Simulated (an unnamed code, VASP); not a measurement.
# ZrS2 in two plane-wave programs

Aim: how closely do two programs agree when they are given the same cell, functional and k mesh? The cell is taken from a series of runs on this material, whose earlier steps may have relaxed, scaled, displaced or heated it; both programs get it as it stands.

Calculated with the unnamed code; plane waves, with VASP 6.6.1 beside it; PBEsol.

**1. The starting structure**

The structure is trigonal, space group P-3m1 (No. 164). The conventional cell has a = 3.628 Å, b = 3.628 Å, c = 5.885 Å, α = 90.00°, β = 90.00°, γ = 120.00°. Nearest to Zr lie 6 S at 2.55 Å. Nearest to S lie 3 Zr at 2.55 Å. Farther neighbours and most contacts between anions are not listed.

As a file:

```cif
data_structure
_symmetry_space_group_name_H-M 'P 1'
_symmetry_Int_Tables_number 1
_cell_length_a 3.6282
_cell_length_b 3.6282
_cell_length_c 5.8854
_cell_angle_alpha 90.000
_cell_angle_beta 90.000
_cell_angle_gamma 120.000
_cell_volume 67.10
loop_
_atom_site_label
_atom_site_type_symbol
_atom_site_fract_x
_atom_site_fract_y
_atom_site_fract_z
_atom_site_occupancy
Zr1 Zr 0.00000 0.00000 0.00000 1
S2 S 0.66667 0.33333 0.75315 1
S3 S 0.33333 0.66667 0.24685 1
```

**2. The unnamed code: relaxation of cell and atoms, PBEsol**

The unnamed code runs on its PAW soft_1 files.

The relaxed volume is the usual yardstick between codes: in a stiff, nearly cubic crystal its relative difference is about their pressure difference at one cell divided by the bulk modulus.

The input, input.yaml:

```yaml
crystal:
  lattice:
    - [3.6281955988, 0.0, 0.0]
    - [-1.8140977994, 3.1421095585, 0.0]
    - [0.0, 0.0, 5.8854407905]
  atoms:
    - { symbol: Zr, position: [0.0, 0.0, 0.0] }
    - { symbol: S, position: [0.6666666667, 0.3333333333, 0.7531456737] }
    - { symbol: S, position: [0.3333333333, 0.6666666667, 0.2468543263] }
kpoints:
  mp_grid: { grid: [9, 9, 6] }
hamiltonian:
  xc: pbesol
  pseudopotentials: { kind: paw, paw: { folder: soft_1 }, xc_functional: pbe }
scf:
  occupations: { method: fixed }
  lower_state_search: "off"
output:
  forces: true
  stress: true
  eigenvalues: true
relax:
  adjacent_minimum: "off"
  f_tol: 0.001
  max_steps: 60
  cell: { stress_tol: 0.01 }
```

Launch:

```bash
dft run input.yaml --threads 18 --pin off --max-ram 92160MiB --backend cuda --events-out ev --progress --plain --runs-dir out --max-vram 78GiB
```

Numbers of over 12 decimals in the logs are rounded to 6 here.

Output:

```text
Engine: dft, aarch64-unknown-linux-gnu
Pseudopotentials: kind: paw
Pseudopotential: Zr, paw, valence charge 12, recommended cutoff 420 eV (normal), soft_1/Zr.paw
Pseudopotential: S, paw, valence charge 6, recommended cutoff 420 eV (normal), soft_1/S.paw
Functional definition: PBEsol
  exchange = pbesol_x
  correlation = pbesol_c
device memory: the entry about to start is reckoned to put 1.6 GiB on a device that reports 144.0 GiB free (of which the cap on the GPU budget leaves the run 78.0 GiB)
GPU FFT provider: cuFFT
GPU libraries: cuBLAS 13.8.1, cuFFT 12.4.0, cuSOLVER 12.3.2
GPU matrix products: emulated (plane waves: as basis.precision tells), large ones in fixed point in workspaces of 1.00 GiB
Crystal: 3 atoms, lattice volume = 67.095 Å³
Basis set: ecut = 420 eV, 1315 PW (Γ), exchange–correlation on 50×50×80 points (8 copies of the dense FFT grid, shifted against one another)
Bands: 16, of which v1, the nominal top of the filled ones, is band 12 counted from 1 (11 counted from 0)
Symmetry: 12 space group operations
Space group: P-3m1 (ITA 164), of the structure as read, at distance tolerance 4.1e-5 Å
k-points: 62 of 486
Non-local potential: Zr, projectors of the file, l = 0: 3, l = 1: 2, l = 2: 2, l = 3: 1
Non-local potential: S, projectors of the file, l = 0: 2, l = 1: 2, l = 2: 1
PAW form: soft (Blöchl's): semilocal exchange-correlation on the pseudo side does not see the compensation charge
PAW frozen core: Zr, regenerated for the run's functional, and the local potential with it (the file was generated under x = pbe(κ = 0.804, μ = 0.219515), c = pbe(β = 0.066725))
PAW frozen core: S, regenerated for the run's functional, and the local potential with it (the file was generated under x = pbe(κ = 0.804, μ = 0.219515), c = pbe(β = 0.066725))
PAW one-centre angular grid: Zr, 590 points (default); XC on 64 Gauss nodes
PAW one-centre angular grid: S, 110 points (default); XC on 64 Gauss nodes
Initial density: superposition of atomic densities (chi_scale 0.1, normalization cell, long waves kept (reshape's long-wave potential 0.06 eV rms))
Initial wavefunctions: pseudopotential atomic-orbital guess
GPU buffer pool allocated for 25000 grid points (all kernels)
GPU transforms: local potential and band sums: pruned to the plane-wave sphere, on 25×25×40
Functional: x = pbesol(κ = 0.804, μ = 0.123457), c = pbesol(β = 0.046)
SCF iter   1: F=—  HF=-5904.524152 eV  |F-HF|=—  |Δ(HF+E_count)|=         —  Δρ=5.12e-2  dr2=6.32e0  ethr=3.10e-3  ⟨swp⟩=4.2  Hψ=5060  notcnv=0  defer=115
preconditioner: auto → Resta (q_TF=auto, 2.299 Å⁻¹)  ε∞=7.0  [insulator: Δε(μ)=0.421 eV  Ē_g=7.422 eV  n_scr=22 (ndim 8)  ℏωp=18.1 eV  f_vac=0.000  ε∞_Penn≈7.0]
SCF iter   2: F=—  HF=-5903.383911 eV  |F-HF|=—  |Δ(HF+E_count)|=    1.14e0  Δρ=2.17e-2  dr2=7.48e-1  ethr=3.10e-3  ⟨swp⟩=3.4  Hψ=2241  notcnv=0  defer=106
SCF iter   3: F=—  HF=-5903.196072 eV  |F-HF|=—  |Δ(HF+E_count)|=   1.88e-1  Δρ=8.79e-3  dr2=1.21e-1  ethr=3.10e-3  ⟨swp⟩=2.0  Hψ=1460  notcnv=0  defer=120
SCF iter   4: F=—  HF=-5903.174520 eV  |F-HF|=—  |Δ(HF+E_count)|=   2.16e-2  Δρ=3.08e-3  dr2=8.49e-3  ethr=5.04e-4  ⟨swp⟩=2.0  Hψ=1464  notcnv=0  defer=120
SCF iter   5: F=—  HF=-5903.176034 eV  |F-HF|=—  |Δ(HF+E_count)|=   1.51e-3  Δρ=6.01e-4  dr2=4.86e-4  ethr=3.54e-5  ⟨swp⟩=2.5  Hψ=1752  notcnv=0  defer=120
SCF iter   6: F=—  HF=-5903.176453 eV  |F-HF|=—  |Δ(HF+E_count)|=   4.19e-4  Δρ=1.44e-4  dr2=1.68e-5  ethr=2.02e-6  ⟨swp⟩=2.1  Hψ=1581  notcnv=0  defer=118
SCF iter   7: F=—  HF=-5903.176414 eV  |F-HF|=—  |Δ(HF+E_count)|=   3.91e-5  Δρ=3.13e-5  dr2=9.13e-7  ethr=7.02e-8  ⟨swp⟩=2.0  Hψ=1426  notcnv=0  defer=85
SCF iter   8: F=—  HF=-5903.176416 eV  |F-HF|=—  |Δ(HF+E_count)|=   1.48e-6  Δρ=1.11e-5  dr2=1.23e-7  ethr=4.17e-10  ⟨swp⟩=9.9  Hψ=6890  notcnv=0
SCF iter   9: F=-5903.176416 eV  HF=-5903.176416 eV  |F-HF|=1.71e-9  |Δ(HF+E_count)|=   3.84e-8  Δρ=1.68e-6  dr2=2.37e-9  ethr=4.17e-10  ⟨swp⟩=5.0  Hψ=3546  notcnv=0
SCF 1 converged in 9 iterations: F = -5903.176416 eV  dr2 = 2.37e-9
  greatest PAW one-centre occupation: 0.996 electrons in one spin orbital (limit 2), on the Zr atom at site 0 (counted from 0), in its partial waves of l = 0
relax step   1: F+E_penalty+E_count = -5903.17641562 eV  Δ(F+E_penalty+E_count) = +0.000e0 eV  max|allowed force component| = 5.388e-5 eV/Å  Δτ_max = 0.0000 Å  P = +0.003 GPa  Ω = 67.095 Å³  (9 SCF iters, dr2 threshold 1.00e-7 eV, accepted)
device memory: the entry about to start is reckoned to put 1.6 GiB on a device that reports 144.0 GiB free (of which the cap on the GPU budget leaves the run 78.0 GiB)
GPU FFT provider: cuFFT
GPU libraries: cuBLAS 13.8.1, cuFFT 12.4.0, cuSOLVER 12.3.2
GPU matrix products: emulated (plane waves: as basis.precision tells), large ones in fixed point in workspaces of 1.00 GiB
Initial density: handed on by an earlier stage of this run
Initial wavefunctions: pseudopotential atomic-orbital guess (no wavefunctions were taken with the density)
GPU buffer pool allocated for 25000 grid points (all kernels)
GPU transforms: local potential and band sums: pruned to the plane-wave sphere, on 25×25×40
iter 1 solved again at ethr=9.54e-7 eV; its pass at ethr=3.10e-3 eV (dr2=2.29e-4 eV) is discarded
SCF iter   1: F=—  HF=-5903.176467 eV  |F-HF|=—  |Δ(HF+E_count)|=         —  Δρ=9.12e-6  dr2=9.60e-8  ethr=9.54e-7  ⟨swp⟩=3.0  Hψ=7860  notcnv=0  defer=124
eigensolver tolerance schedule: the retry pair's looser diagonalisation over-reported the residual by 2382.29 of it (diagonalisation noise at 2.75 of the residual, at the tolerance the schedule requests for it); recorded, not acted on — ethr = c·dr2/N_el stays at c = 1.0e-1
preconditioner: auto → Resta (q_TF=auto, 2.299 Å⁻¹)  ε∞=6.3  [insulator: Δε(μ)=0.807 eV  Ē_g=7.868 eV  n_scr=22 (ndim 8)  ℏωp=18.1 eV  f_vac=0.013  ε∞_Penn≈6.3]
SCF iter   2: F=—  HF=-5903.176416 eV  |F-HF|=—  |Δ(HF+E_count)|=   5.16e-5  Δρ=5.15e-6  dr2=3.57e-8  ethr=4.00e-10  ⟨swp⟩=3.3  Hψ=2202  notcnv=0  defer=118
SCF iter   3: F=—  HF=-5903.176416 eV  |F-HF|=—  |Δ(HF+E_count)|=   5.73e-9  Δρ=3.34e-6  dr2=1.38e-8  ethr=1.49e-10  ⟨swp⟩=1.0  Hψ=1006  notcnv=0  defer=118
SCF iter   4: F=—  HF=-5903.176416 eV  |F-HF|=—  |Δ(HF+E_count)|=   2.37e-9  Δρ=5.61e-7  dr2=3.07e-10  ethr=5.73e-11  ⟨swp⟩=2.0  Hψ=1366  notcnv=0  defer=118
SCF iter   5: F=—  HF=-5903.176416 eV  |F-HF|=—  |Δ(HF+E_count)|=   1.02e-9  Δρ=1.49e-6  dr2=2.70e-9  ethr=1.28e-12  ⟨swp⟩=3.1  Hψ=1994  notcnv=0  defer=118
SCF iter   6: F=—  HF=-5903.176416 eV  |F-HF|=—  |Δ(HF+E_count)|=  5.81e-10  Δρ=7.44e-7  dr2=6.40e-10  ethr=1.28e-12  ⟨swp⟩=2.0  Hψ=1486  notcnv=0  defer=118
SCF iter   7: F=—  HF=-5903.176416 eV  |F-HF|=—  |Δ(HF+E_count)|=  1.51e-10  Δρ=3.21e-7  dr2=1.26e-10  ethr=1.28e-12  ⟨swp⟩=2.0  Hψ=1355  notcnv=0  defer=118
SCF iter   8: F=—  HF=-5903.176416 eV  |F-HF|=—  |Δ(HF+E_count)|=  3.09e-11  Δρ=1.50e-7  dr2=2.66e-11  ethr=1.00e-12  ⟨swp⟩=1.0  Hψ=994  notcnv=0  defer=118
SCF iter   9: F=—  HF=-5903.176416 eV  |F-HF|=—  |Δ(HF+E_count)|=  7.28e-12  Δρ=4.03e-8  dr2=2.04e-12  ethr=1.00e-12  ⟨swp⟩=1.0  Hψ=992  notcnv=0  defer=118
SCF iter  10: F=-5903.176416 eV  HF=-5903.176416 eV  |F-HF|=0.00e0  |Δ(HF+E_count)|=  9.09e-13  Δρ=9.45e-9  dr2=8.88e-14  ethr=1.00e-12  ⟨swp⟩=10.1  Hψ=6738  notcnv=0
SCF 2 converged in 10 iterations: F = -5903.176416 eV  dr2 = 8.88e-14
relax step   2: F+E_penalty+E_count = -5903.17641562 eV  Δ(F+E_penalty+E_count) = -4.939e-10 eV  max|allowed force component| = 5.505e-5 eV/Å  Δτ_max = 0.0000 Å  P = +0.003 GPa  Ω = 67.095 Å³  stress off target by 5.93e-3 GPa  SCF on the basis re-selected at this cell (its energy is not comparable with the rows above)  (10 SCF iters)
basis re-selected at this cell: Δ(F+E_penalty+E_count) = -4.939e-10 eV, ΔP = -0.000 GPa vs the last step (what re-selecting the basis moved, of the pressure what is left beyond the Pulay correction that the steps carried, after the strain that the cell walked since its last selection, with what the two solves' SCF thresholds leave and, on support functions, any second-order correction that the steps lacked; it is no  [...]
SCF converged after 10 iterations
Free energy (F): -5903.176416 eV
Harris-Foulkes:  -5903.176416 eV  (|F-HF|=0.00e0)
Internal energy: -5903.176416 eV  (E = F + TS)
E sigma→0 (E₀):  -5903.176416 eV
Fermi energy:    7.184085 eV
--- Per-component energies (eV) ---
  E_band       = -162.416240
  E_kinetic    = 526.984761
  E_local      = -1286.846580  (includes V_loc(G=0)·N_el)
  E_nonlocal   = 143.773331
  E_hartree    = 458.063654
  E_xc         = -330.288663
  E_vxc        = -348.258391  (∫ρ·V_xc dr)
  E_paw        = -4093.907330  (= ΣΔE_a)
  E_vpaw       = -114.196642  (= ΣTr[D̂ρ^β])
  E_aug_tail   = -0.000024  (compensation charges beyond the density's cutoff)
  E_ewald      = -1321.245185
  E_core_change = 0.289620  (= ΣΔE_core)
  E_smearing   = -0.000000  (= −TS)
  E_closure    = -0.000000  (closes the sum)
  Σ components = -5903.176416   (vs F -5903.176416, Δ=0.00e0)
--- Forces (eV/Å), atoms counted from 1 ---
  atom   1  Zr     0.00000000     0.00000000    -0.00000000
  atom   2  S      0.00000000     0.00000000     0.00005505
  atom   3  S      0.00000000    -0.00000000    -0.00005505
  max |Σ_I F_I| component: 3.70e-17 eV/Å
--- Stress (GPa, compression-positive) ---
        0.001216       0.000000       0.000000
        0.000000       0.001216       0.000000
        0.000000       0.000000       0.005930
  P = ⅓ Tr σ = 0.0028 GPa (0.028 kbar)
--- Band table (eV; the first three rows and the last of 62) ---
  k-point 0: bands = [... 8 lower, 4.3475, 7.1084, 7.1084, 7.1639, 8.7038, 8.7038, 9.4246, 12.1124]
  k-point 1: bands = [... 8 lower, 4.3573, 6.7013, 7.0719, 7.0719, 8.6946, 8.6946, 9.6009, 12.2086]
  k-point 2: bands = [... 8 lower, 4.3774, 5.8130, 7.0004, 7.0004, 8.6757, 8.6757, 9.7974, 12.4112]
  k-point 61: bands = [... 8 lower, 4.0176, 5.0841, 5.3014, 5.3014, 9.5136, 10.0163, 10.0163, 12.8638]
--- Relaxed structure (1 steps of the walk, 1 accepted, 1 SCFs on fresh bases) ---
  F+E_penalty+E_count = -5903.17641562 eV   max|allowed force component| = 5.505e-5 eV/Å   (the final SCF, on the basis selected at the relaxed cell)
  cell:  # Å, volume = 67.0951 Å³
    - [3.628196, 0.0, 0.0]
    - [-1.814098, 3.142110, 0.0]
    - [0.0, 0.0, 5.8854407905]
  atoms:
    - { symbol: Zr, position: [0.0, 0.0, 0.0] }
    - { symbol: S, position: [0.666667, 0.333333, 0.753146] }
    - { symbol: S, position: [0.333333, 0.666667, 0.246854] }
```

Run time: 1.8 s. Hardware: 1 × NVIDIA GB200 (shared by up to 2 runs) with 18 threads of Arm Neoverse V2, shared host; peak memory 1.1 GiB.

(Part 1 of 2 ends here.)

[Lines on the potential files, build, host, timing and source positions are cut from VASP's logs without a mark.]

[Logs are printed without paths, hosts, clocks, repeated set-up lines and the standing remarks that a program may print on its own settings, such as how far it seeks lower states.]

[Hosts, paths, dates, database ids (printed as entryN), source tags and the programs' standing remarks are cut or masked in the printed files.]

[VASP runs that did not converge can be left out without a line of their own.]
